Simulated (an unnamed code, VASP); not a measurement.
# Cross-check of ZnGeP2 between VASP and the unnamed code

One calculation is typed for both programs; each brings its own data sets. How far apart do they land? The cell is taken from a series of runs on this material, whose earlier steps may have relaxed, scaled, displaced or heated it; both programs get it as it stands.

Method: plane waves, with VASP 6.6.1 beside it; LDA, in the unnamed code.

## Step 1: Starting point

The structure is tetragonal, space group I-42d (No. 122). Conventional cell: a = 5.365 Å, b = 5.365 Å, c = 10.627 Å, α = 90.00°, β = 90.00°, γ = 90.00°. P has 2 Ge at 2.32 Å and 2 Zn at 2.32 Å nearest. Nearest to Zn lie 4 P at 2.32 Å. Ge has 4 P at 2.32 Å nearest. Farther neighbours are not listed.

## Step 2: unnamed code: relaxation of cell and atoms, LDA, pair 1

The unnamed code runs on its PAW soft_1 files.

The relaxed volume is the usual yardstick between codes: in a stiff, nearly cubic crystal its relative difference is about their pressure difference at one cell divided by the bulk modulus.

Contents of input.yaml:

```yaml
crystal:
  lattice:
    - [-2.6825132285, 2.6825132285, 5.3136187578]
    - [2.6825132285, -2.6825132285, 5.3136187578]
    - [2.6825132285, 2.6825132285, -5.3136187578]
  atoms:
    - { symbol: P, position: [0.375, 0.3750133401, 0.5000133401] }
    - { symbol: P, position: [0.6249866599, 0.125, 0.9999866599] }
    - { symbol: P, position: [0.875, 0.8749866599, 0.4999866599] }
    - { symbol: P, position: [0.1250133401, 0.625, 1.33401e-05] }
    - { symbol: Zn, position: [0.0, 0.0, 0.0] }
    - { symbol: Zn, position: [0.75, 0.25, 0.5] }
    - { symbol: Ge, position: [0.5, 0.5, 0.0] }
    - { symbol: Ge, position: [0.25, 0.75, 0.5] }
kpoints:
  mp_grid: { grid: [6, 6, 6] }
hamiltonian:
  xc: lda
  pseudopotentials: { kind: paw, paw: { folder: soft_1 }, xc_functional: pbe }
scf:
  occupations: { method: gaussian, width: 0.02 }
output:
  forces: true
  stress: true
  eigenvalues: true
  write_density: true
  write_potential: true
  elf: true
  volumetric_format: npy
relax:
  adjacent_minimum: "off"
  f_tol: 0.005
  max_steps: 80
  cell: { stress_tol: 0.05 }
```

Command:

```
dft run input.yaml --threads 4 --pin off --max-ram 16384MiB --backend cpu --events-out ev --progress --plain --runs-dir out
```

Numbers of over 12 decimals in the logs are rounded to 6 here.

Output:

```text
Engine: dft, x86_64-unknown-linux-gnu
Pseudopotentials: kind: paw
Pseudopotential: P, paw, valence charge 5, recommended cutoff 420 eV (normal), soft_1/P.paw
Pseudopotential: Zn, paw, valence charge 12, recommended cutoff 420 eV (normal), soft_1/Zn.paw
Pseudopotential: Ge, paw, valence charge 14, recommended cutoff 420 eV (normal), soft_1/Ge.paw
Functional definition: SPW92
  exchange = slater_x
  correlation = pw_c
Crystal: 8 atoms, lattice volume = 152.945 Å³
Basis set: ecut = 420 eV, 2969 PW (Γ)
Bands: 44, of which v1, the nominal top of the filled ones, is band 36 counted from 1 (35 counted from 0)
Symmetry: 8 space group operations
Space group: I-42d (ITA 122), of the structure as read, at distance tolerance 5.3e-5 Å
k-points: 30 of 216 (time reversal used)
Non-local potential: P, projectors of the file, l = 0: 2, l = 1: 2, l = 2: 1
Non-local potential: Zn, projectors of the file, l = 0: 2, l = 1: 2, l = 2: 3, l = 3: 1
Non-local potential: Ge, projectors of the file, l = 0: 2, l = 1: 2, l = 2: 3, l = 3: 1
PAW form: soft (Blöchl's): semilocal exchange-correlation on the pseudo side does not see the compensation charge
PAW frozen core: P, regenerated for the run's functional, and the local potential with it (the file was generated under x = pbe(κ = 0.804, μ = 0.219515), c = pbe(β = 0.066725))
PAW frozen core: Zn, regenerated for the run's functional, and the local potential with it (the file was generated under x = pbe(κ = 0.804, μ = 0.219515), c = pbe(β = 0.066725))
PAW frozen core: Ge, regenerated for the run's functional, and the local potential with it (the file was generated under x = pbe(κ = 0.804, μ = 0.219515), c = pbe(β = 0.066725))
PAW one-centre angular grid: P, 110 points (default); XC on 64 Gauss nodes
PAW one-centre angular grid: Zn, 590 points (default); XC on 64 Gauss nodes
PAW one-centre angular grid: Ge, 590 points (default); XC on 64 Gauss nodes
Initial density: superposition of atomic densities (chi_scale 0.1, normalization cell, long waves kept (reshape's long-wave potential 0.02 eV rms))
Initial wavefunctions: pseudopotential atomic-orbital guess
Functional: x = slater, c = lda
SCF iter   1: F=—  HF=-17830.425596 eV  |F-HF|=—  |Δ(HF+E_count)|=         —  Δρ=4.14e-2  dr2=2.89e0  ethr=3.10e-3  ⟨swp⟩=8.8  Hψ=6468  notcnv=0
preconditioner: auto → Resta (q_TF=auto, 2.406 Å⁻¹)  ε∞=4.1  [insulator: Δε(μ)=1.428 eV  Ē_g=14.482 eV  σ=0.020 eV  W_gap=1.00  n_scr=36 (ndim 8)  ℏωp=25.5 eV  f_vac=0.000  D(μ)=0.00/eV (n_scr^D=0)  ε∞_Penn≈4.1]
SCF iter   2: F=—  HF=-17829.737159 eV  |F-HF|=—  |Δ(HF+E_count)|=   6.88e-1  Δρ=2.19e-2  dr2=6.60e-1  ethr=3.10e-3  ⟨swp⟩=3.0  Hψ=2131  notcnv=0  defer=81
SCF iter   3: F=—  HF=-17829.576534 eV  |F-HF|=—  |Δ(HF+E_count)|=   1.61e-1  Δρ=4.85e-3  dr2=4.10e-2  ethr=9.17e-4  ⟨swp⟩=2.7  Hψ=2516  notcnv=0  defer=81
SCF iter   4: F=—  HF=-17829.553248 eV  |F-HF|=—  |Δ(HF+E_count)|=   2.33e-2  Δρ=2.40e-3  dr2=7.58e-3  ethr=5.69e-5  ⟨swp⟩=3.3  Hψ=2653  notcnv=0  defer=81
SCF iter   5: F=—  HF=-17829.552311 eV  |F-HF|=—  |Δ(HF+E_count)|=   9.37e-4  Δρ=1.14e-3  dr2=1.44e-3  ethr=1.05e-5  ⟨swp⟩=3.0  Hψ=2579  notcnv=0  defer=81
SCF iter   6: F=—  HF=-17829.551913 eV  |F-HF|=—  |Δ(HF+E_count)|=   3.98e-4  Δρ=5.65e-4  dr2=3.20e-4  ethr=1.99e-6  ⟨swp⟩=2.0  Hψ=2295  notcnv=0  defer=81
SCF iter   7: F=—  HF=-17829.551963 eV  |F-HF|=—  |Δ(HF+E_count)|=   4.99e-5  Δρ=1.31e-4  dr2=2.34e-5  ethr=4.44e-7  ⟨swp⟩=2.5  Hψ=1986  notcnv=0  defer=81
SCF iter   8: F=—  HF=-17829.552020 eV  |F-HF|=—  |Δ(HF+E_count)|=   5.76e-5  Δρ=2.19e-5  dr2=6.71e-7  ethr=3.25e-8  ⟨swp⟩=2.5  Hψ=2290  notcnv=0  defer=81
SCF iter   9: F=-17829.552021 eV  HF=-17829.552021 eV  |F-HF|=1.64e-9  |Δ(HF+E_count)|=   3.86e-7  Δρ=5.47e-6  dr2=2.69e-8  ethr=1.39e-10  ⟨swp⟩=20.0  Hψ=11201  notcnv=0
SCF 1 converged in 9 iterations: F = -17829.552021 eV  dr2 = 2.69e-8
  greatest PAW one-centre occupation: 0.998 electrons in one spin orbital (limit 2), on the Ge atom at site 6 (counted from 0), in its partial waves of l = 2
relax step   1: F+E_penalty+E_count = -17829.55202069 eV  Δ(F+E_penalty+E_count) = +0.000e0 eV  max|allowed force component| = 1.672e-2 eV/Å  Δτ_max = 0.0000 Å  P = +0.261 GPa  Ω = 152.945 Å³  (9 SCF iters, dr2 threshold 1.00e-7 eV, accepted)
[...]
relax step   2: F+E_penalty+E_count = -17829.55238200 eV  Δ(F+E_penalty+E_count) = -3.613e-4 eV  max|allowed force component| = 1.204e-2 eV/Å  Δτ_max = 0.0008 Å  P = +0.092 GPa  Ω = 153.237 Å³  energy of the carried Pulay correction = -7.678e-5 eV  (5 SCF iters, dr2 threshold 2.29e-7 eV, accepted)
[...]
relax step   3: F+E_penalty+E_count = -17829.55240729 eV  Δ(F+E_penalty+E_count) = -2.528e-5 eV  max|allowed force component| = 4.122e-4 eV/Å  Δτ_max = 0.0011 Å  P = -0.009 GPa  Ω = 153.420 Å³  energy of the carried Pulay correction = -1.249e-4 eV  (5 SCF iters, dr2 threshold 2.45e-8 eV, accepted)
[...]
relax step   4: F+E_penalty+E_count = -17829.55252982 eV  Δ(F+E_penalty+E_count) = -1.225e-4 eV  max|allowed force component| = 3.712e-4 eV/Å  Δτ_max = 0.0000 Å  P = -0.008 GPa  Ω = 153.420 Å³  stress off target by 1.96e-2 GPa  SCF on the basis re-selected at this cell (its energy is not comparable with the rows above)  (6 SCF iters)
basis re-selected at this cell: Δ(F+E_penalty+E_count) = -1.225e-4 eV, ΔP = +0.000 GPa vs the last step (what re-selecting the basis moved, of the pressure what is left beyond the Pulay correction that the steps carried, after the strain that the cell walked since its last selection, with what the two solves' SCF thresholds leave and, on support functions, any second-order correction that the steps lacked; it is no m [...]
SCF converged after 6 iterations
Free energy (F): -17829.552530 eV
Harris-Foulkes:  -17829.552530 eV  (|F-HF|=0.00e0)
Internal energy: -17829.552530 eV  (E = F + TS)
E sigma→0 (E₀):  -17829.552530 eV
Fermi energy:    8.173350 eV
--- Per-component energies (eV) ---
  E_band       = -274.118626
  E_kinetic    = 762.842155
  E_local      = -9163.535542  (includes V_loc(G=0)·N_el)
  E_nonlocal   = 2217.408270
  E_hartree    = 3930.048856
  E_xc         = -589.896584
  E_vxc        = -483.267881  (∫ρ·V_xc dr)
  E_paw        = -9635.670365  (= ΣΔE_a)
  E_vpaw       = -1467.663139  (= ΣTr[D̂ρ^β])
  E_aug_tail   = -0.000505  (compensation charges beyond the density's cutoff)
  E_ewald      = -5358.149162
  E_core_change = 7.400346  (= ΣΔE_core)
  E_smearing   = -0.000000  (= −TS)
  E_closure    = -0.000000  (closes the sum)
  Σ components = -17829.552530   (vs F -17829.552530, Δ=0.00e0)
--- Forces (eV/Å), atoms counted from 1 ---
  atom   1  P     -0.00037121     0.00000000    -0.00000000
  atom   2  P     -0.00000000     0.00037121     0.00000000
  atom   3  P      0.00037121    -0.00000000    -0.00000000
  atom   4  P      0.00000000    -0.00037121     0.00000000
  atom   5  Zn     0.00000000     0.00000000    -0.00000000
  atom   6  Zn     0.00000000    -0.00000000    -0.00000000
  atom   7  Ge     0.00000000     0.00000000     0.00000000
  atom   8  Ge     0.00000000    -0.00000000     0.00000000
  max |Σ_I F_I| component: 1.39e-17 eV/Å
--- Stress (GPa, compression-positive) ---
       -0.002932       0.000000       0.000000
        0.000000      -0.002932      -0.000000
        0.000000      -0.000000      -0.019552
  P = ⅓ Tr σ = -0.0085 GPa (-0.085 kbar)
--- Band table (eV; the first three rows and the last of 30) ---
  k-point 0: bands = [... 32 lower, 4.8704, 7.5778, 7.5778, 7.6424, 8.8217, 9.0829, 9.0898, 10.7051, ... 4 higher]
  k-point 1: bands = [... 32 lower, 5.2205, 5.9271, 6.8632, 7.4640, 9.1256, 9.7237, 10.5052, 10.7385, ... 4 higher]
  k-point 2: bands = [... 32 lower, 5.5107, 5.7382, 6.3270, 7.1320, 9.4419, 9.6148, 10.3376, 11.2875, ... 4 higher]
  k-point 29: bands = [... 32 lower, 5.6164, 5.6164, 6.1607, 6.1607, 8.7046, 8.7046, 8.8961, 8.8961, ... 4 higher]
--- Relaxed structure (3 steps of the walk, 3 accepted, 1 SCFs on fresh bases) ---
  F+E_penalty+E_count = -17829.55252982 eV   max|allowed force component| = 3.712e-4 eV/Å   (the final SCF, on the basis selected at the relaxed cell)
  cell:  # Å, volume = 153.4205 Å³
    - [-2.686766, 2.686766, 5.313293]
    - [2.686766, -2.686766, 5.313293]
    - [2.686766, 2.686766, -5.313293]
  atoms:
    - { symbol: P, position: [0.375, 0.375380, 0.500380] }
    - { symbol: P, position: [0.624620, 0.125000, 0.999620] }
    - { symbol: P, position: [0.875000, 0.874620, 0.499620] }
    - { symbol: P, position: [0.125380, 0.625, 0.000379582] }
    - { symbol: Zn, position: [0, 0, 0] }
    - { symbol: Zn, position: [0.750000, 0.250000, 0.500000] }
    - { symbol: Ge, position: [0.5, 0.5, 0] }
    - { symbol: Ge, position: [0.250000, 0.750000, 0.500000] }
```

The job ended after 18 s (4 threads of Intel Xeon Platinum 8124M at 3.00GHz (Skylake/Cascade Lake), shared host; peak memory 0.6 GiB).

Reading the cycles: dr2 is the Hartree energy of the density residual (eV), the measure of convergence; HF is the Harris–Foulkes estimate of the energy, which meets the free energy F at convergence.

(Part 1 of 3 ends here.)

[Lines on the potential files, build, host, timing and source positions are cut from VASP's logs without a mark.]

[Logs are printed without paths, hosts, clocks, repeated set-up lines and the standing remarks that a program may print on its own settings, such as how far it seeks lower states.]

[Hosts, paths, dates, database ids (printed as entryN), source tags and the programs' standing remarks are cut or masked in the printed files.]

[VASP runs that did not converge can be left out without a line of their own.]
